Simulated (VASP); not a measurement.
# SbAs (P1) in VASP: single point with PBEsol

Aim: the single point of SbAs with PBEsol.

Everything below comes from runs of VASP 6.6.1. Logs are shortened: lines on timing, memory, paths and dates and some standing lists are left out, and cuts for length are marked.

## 1. The cell of the first run

The typed cell holds 2 atoms: a = 4.295 Å, b = 4.295 Å, c = 4.295 Å, α = 55.88°, β = 55.88°, γ = 55.88°.

## 2. Single point, PBEsol (atom 2 (As) moved by (-0.300, -0.300) A along x and y)

INCAR

```
SYSTEM = SbAs
ALGO = Normal
EDIFF = 1E-6
ENCUT = 520
GGA = PS
ISIF = 2
ISMEAR = 0
LASPH = .True.
LCHARG = .False.
LREAL = .False.
LWAVE = .False.
NBANDS = 12
NELM = 60
PREC = Accurate
SIGMA = 0.15
```

KPOINTS

```
k-points
0
Gamma
  12 12 12
  0 0 0
```

POSCAR

```
SbAs
1.0
    2.0127488605      1.1620610964      3.6123300000
   -2.0127488605      1.1620610964      3.6123300000
    0.0000000000     -2.3241221929      3.6123300000
Sb As
1 1
Direct
    0.5000000000      0.5000000000      0.5000000000
   -0.1175519435      0.0314979483      0.0860539952
```

Potentials or basis: VASP PAW PBE potentials, release 64 (Sb, As).

Started as:

```bash
$ cat potpaw_PBE.64/Sb/POTCAR potpaw_PBE.64/As/POTCAR > POTCAR
$ mpirun -np 1 vasp_std > vasp.out
```

OUTCAR:

```text
SYSTEM = SbAs
   EDIFF = 1E-6
   ENCUT = 520
   GGA = PS
   ISIF = 2
   ISMEAR = 0
   LASPH = .True.
   LREAL = .False.
   NELM = 60
   PREC = Accurate

 ion  position               nearest neighbor table
   1  0.500  0.500  0.500-   2 2.63   2 2.73   2 2.89   2 3.06   2 3.20   2 3.28
   2  0.882  0.031  0.086-   1 2.63   1 2.73   1 2.89   1 3.06   1 3.20   1 3.28

  LATTYP: Found a trigonal (rhomboedric) cell.
 ALAT       =     4.2954012614
 COS(alpha) =     0.5608613182

  Lattice vectors:

 A1 = (   2.0127488605,   1.1620610964,   3.6123300000)
 A2 = (  -2.0127488605,   1.1620610964,   3.6123300000)
 A3 = (   0.0000000000,  -2.3241221929,   3.6123300000)

Analysis of symmetry for initial positions (statically):
=====================================================================
 Subroutine PRICEL returns:
 Original cell was already a primitive cell.

 Routine SETGRP: Setting up the symmetry group for a
 trigonal (rhombohedral) supercell.

 Subroutine GETGRP returns: Found  1 space group operations
 (whereof  1 operations were pure point group operations)
 out of a pool of 12 trial point group operations.

The static configuration has the point symmetry C_1 .

Analysis of symmetry for dynamics (positions and initial velocities):
=====================================================================
 Subroutine PRICEL returns:
 Original cell was already a primitive cell.

 Routine SETGRP: Setting up the symmetry group for a
 trigonal (rhombohedral) supercell.

 Subroutine GETGRP returns: Found  1 space group operations
 (whereof  1 operations were pure point group operations)
 out of a pool of 12 trial point group operations.

The dynamic configuration has the point symmetry C_1 .

 Subroutine INISYM returns: Found  1 space group operations
 (whereof  1 operations are pure point group operations),
 and found     1 'primitive' translations

----------------------------------------------------------------------------------------

                                     Primitive cell

  volume of cell :      50.6941

  direct lattice vectors                    reciprocal lattice vectors
     2.012748860  1.162061096  3.612330000     0.248416486  0.143423325  0.092276545
    -2.012748860  1.162061096  3.612330000    -0.248416486  0.143423325  0.092276545
     0.000000000 -2.324122193  3.612330000     0.000000000 -0.286846651  0.092276545

  length of vectors
[... 91 lines left out ...]
   TEBEG  =    0.0;   TEEND  =   0.0 temperature during run
   PSTRESS=    0.0 pullay stress
   NELECT =      10.0000    total number of electrons
   NUPDOWN=      -1.0000    fix difference up-down
   EMIN   =  10.00;   EMAX   =-10.00  energy-range for DOS
   EFERMI =   0.00;   METHOD = LEGACY
   ISMEAR =     0;   SIGMA  =   0.15  broadening in eV -4-tet -1-fermi 0-gaus
   EFERMI_NEDOS =   21; number of points for ismear=-14 and -15
   IALGO  =     38    algorithm
   IMIX   =      4    mixing-type and parameters
     AMIX     =   0.40;   BMIX     =  1.00
     AMIX_MAG =   1.60;   BMIX_MAG =  1.00
  volume/ion in A,a.u.               =      25.35       171.05
  Fermi-wavevector in a.u.,A,eV,Ry     =   0.952992  1.800893 12.356717  0.908193
  Thomas-Fermi vector in A             =   2.081606
   LORBIT       =      0    0 simple, 1 ext, 2 COOP (PROOUT), +10 PAW based schemes
   GGA     = PS    functional components
   LHFCALC =     F    Hartree Fock is set to
   AEXX    =    0.0000 exact exchange contribution
   IVDW    =     0    specifies the selected vdW correction
   LEPSILON=     F    determine dielectric tensor
   LRPA    =     F    only Hartree local field effects (RPA)
 non-spin polarized calculation
 Gauss-broadening in eV      SIGMA  =   0.15
  energy-cutoff  :      520.00
  volume of cell :       50.69
 maximum number of plane-waves:      1394
   NGX = 15   NGY = 15   NGZ = 15

 number of electron      10.0000001 magnetization

 Free energy of the ion-electron system (eV)
  ---------------------------------------------------
  ext. energy  EPLUGINS =         0.00000000
  ---------------------------------------------------
  free energy    TOTEN  =        -9.54155563 eV

  energy without entropy =       -9.53563261  energy(sigma->0) =       -9.53859412

 E-fermi :   6.2122     XC(G=0):  -9.9683

 val. band max:        6.2004529876   @ k =  -0.4167   0.4167   0.3333
 cond. band min:       6.2186195117   @ k =  -0.4167   0.0833  -0.0833
 fundamental gap:      0.0181665240
 Fermi energy:         6.2121724679

 k-point     1 :       0.0000    0.0000    0.0000
  band No.  band energies     occupation
      1      -7.2892      2.00000
      2       1.2504      2.00000
      3       3.4870      2.00000
      4       5.0215      2.00000
      5       5.2189      2.00000
      6       8.7479      0.00000
      7       9.0707      0.00000
      8      10.3355      0.00000
      9      11.3052      0.00000
     10      12.7513      0.00000
     11      13.0762      0.00000
     12      13.9472      0.00000
[... 331 lines left out ...]
 k-point    24 :      -0.1667   -0.0000   -0.0833
  band No.  band energies     occupation
      1      -7.0121      2.00000
      2       0.3571      2.00000
      3       3.3673      2.00000
      4       4.6620      2.00000
      5       5.9399      1.98973
      6       7.5453      0.00000
      7       8.6766      0.00000
      8      10.0321      0.00000
      9      11.8496      0.00000
     10      12.2881      0.00000
     11      12.9635      0.00000
     12      15.0318      0.00000

 [... further k-points ...]

------------------------ aborting loop because EDIFF is reached ----------------------------------------

  FORCE on cell =-STRESS in cart. coord.  units (eV):
  Direction    XX          YY          ZZ          XY          YZ          ZX
  --------------------------------------------------------------------------------------
  -------------------------------------------------------------------------------------
  Total        0.4819991      0.4790499     -1.2852217      0.8670951      0.0568572     -0.5805794
  in kB       15.2334959     15.1402878    -40.6192034     27.4043875      1.7969614    -18.3491101
  external PRESSURE =      -3.4151399 kB  Pullay stress =       0.0000000 kB

 VOLUME and BASIS-vectors are now :
 -----------------------------------------------------------------------------
  energy-cutoff  :      520.00
  volume of cell :       50.69
      direct lattice vectors                 reciprocal lattice vectors
     2.012748860  1.162061096  3.612330000     0.248416486  0.143423325  0.092276545
    -2.012748860  1.162061096  3.612330000    -0.248416486  0.143423325  0.092276545
     0.000000000 -2.324122193  3.612330000     0.000000000 -0.286846651  0.092276545

 POSITION                                       TOTAL-FORCE (eV/Angst)
 -----------------------------------------------------------------------------------
      0.00000     -0.00000      5.41850        -0.515041     -0.485425      0.165130
      1.71275      0.86206      3.61233         0.515041      0.485425     -0.165130
 -----------------------------------------------------------------------------------
    total drift:                                0.000086      0.000092     -0.000008

  FREE ENERGIE OF THE ION-ELECTRON SYSTEM (eV)
  ---------------------------------------------------
  free  energy   TOTEN  =        -9.5415556259 eV

  energy  without entropy=       -9.5356326053  energy(sigma->0) =       -9.53859412
```

OSZICAR:

```text
N       E                     dE             d eps       ncg     rms          rms(c)
DAV:   1     0.249506743328E+02    0.24951E+02   -0.36783E+03 20832   0.666E+02
DAV:   2    -0.811187527494E+01   -0.33063E+02   -0.31905E+02 27384   0.104E+02
DAV:   3    -0.960749075634E+01   -0.14956E+01   -0.14842E+01 25728   0.230E+01
DAV:   4    -0.961818193327E+01   -0.10691E-01   -0.10688E-01 24052   0.234E+00
DAV:   5    -0.961827551466E+01   -0.93581E-04   -0.93581E-04 25912   0.237E-01    0.307E+00
DAV:   6    -0.954852982165E+01    0.69746E-01   -0.24845E-01 22444   0.158E+00    0.186E+00
DAV:   7    -0.954310815571E+01    0.54217E-02   -0.26630E-02 26004   0.777E-01    0.689E-01
DAV:   8    -0.954158118202E+01    0.15270E-02   -0.31264E-03 22528   0.257E-01    0.839E-02
DAV:   9    -0.954155597541E+01    0.25207E-04   -0.47559E-04 24184   0.108E-01    0.441E-02
DAV:  10    -0.954155589782E+01    0.77593E-07   -0.24816E-05 25540   0.296E-02    0.189E-02
DAV:  11    -0.954155562587E+01    0.27195E-06   -0.89231E-06 24228   0.121E-02
   1 F= -.95415556E+01 E0= -.95385941E+01  d E =-.592302E-02
```

Wall time 3.7 min (1 thread of Intel Xeon Platinum 8488C (Sapphire Rapids), shared host); peak memory 0.66 GiB.

What came out:

```
Free energy            : -9.5416 eV
Pressure               : -0.3 GPa
Largest force          : 0.727 eV/Å
Band gap on the k mesh : zero (bands 5 and 6 overlap by 1.13 eV)
```

Forces on the atoms (eV/Å):
```
Sb  -0.515 -0.485  0.165
As   0.515  0.485 -0.165
```

Stress tensor (GPa, compression positive):
```
 1.52  2.74 -1.83
 2.74  1.51  0.18
-1.83  0.18 -4.06
```

Caveat: the cell differs from its parent crystal (atom 2 (As) moved by (-0.300, -0.300) A along x and y); the stress differs along the axes, from -4 to 2 GPa; the PAW data sets were made with another functional, which shifts forces and pressure a little; spin-orbit coupling is left out, which moves the levels of the heavy elements.
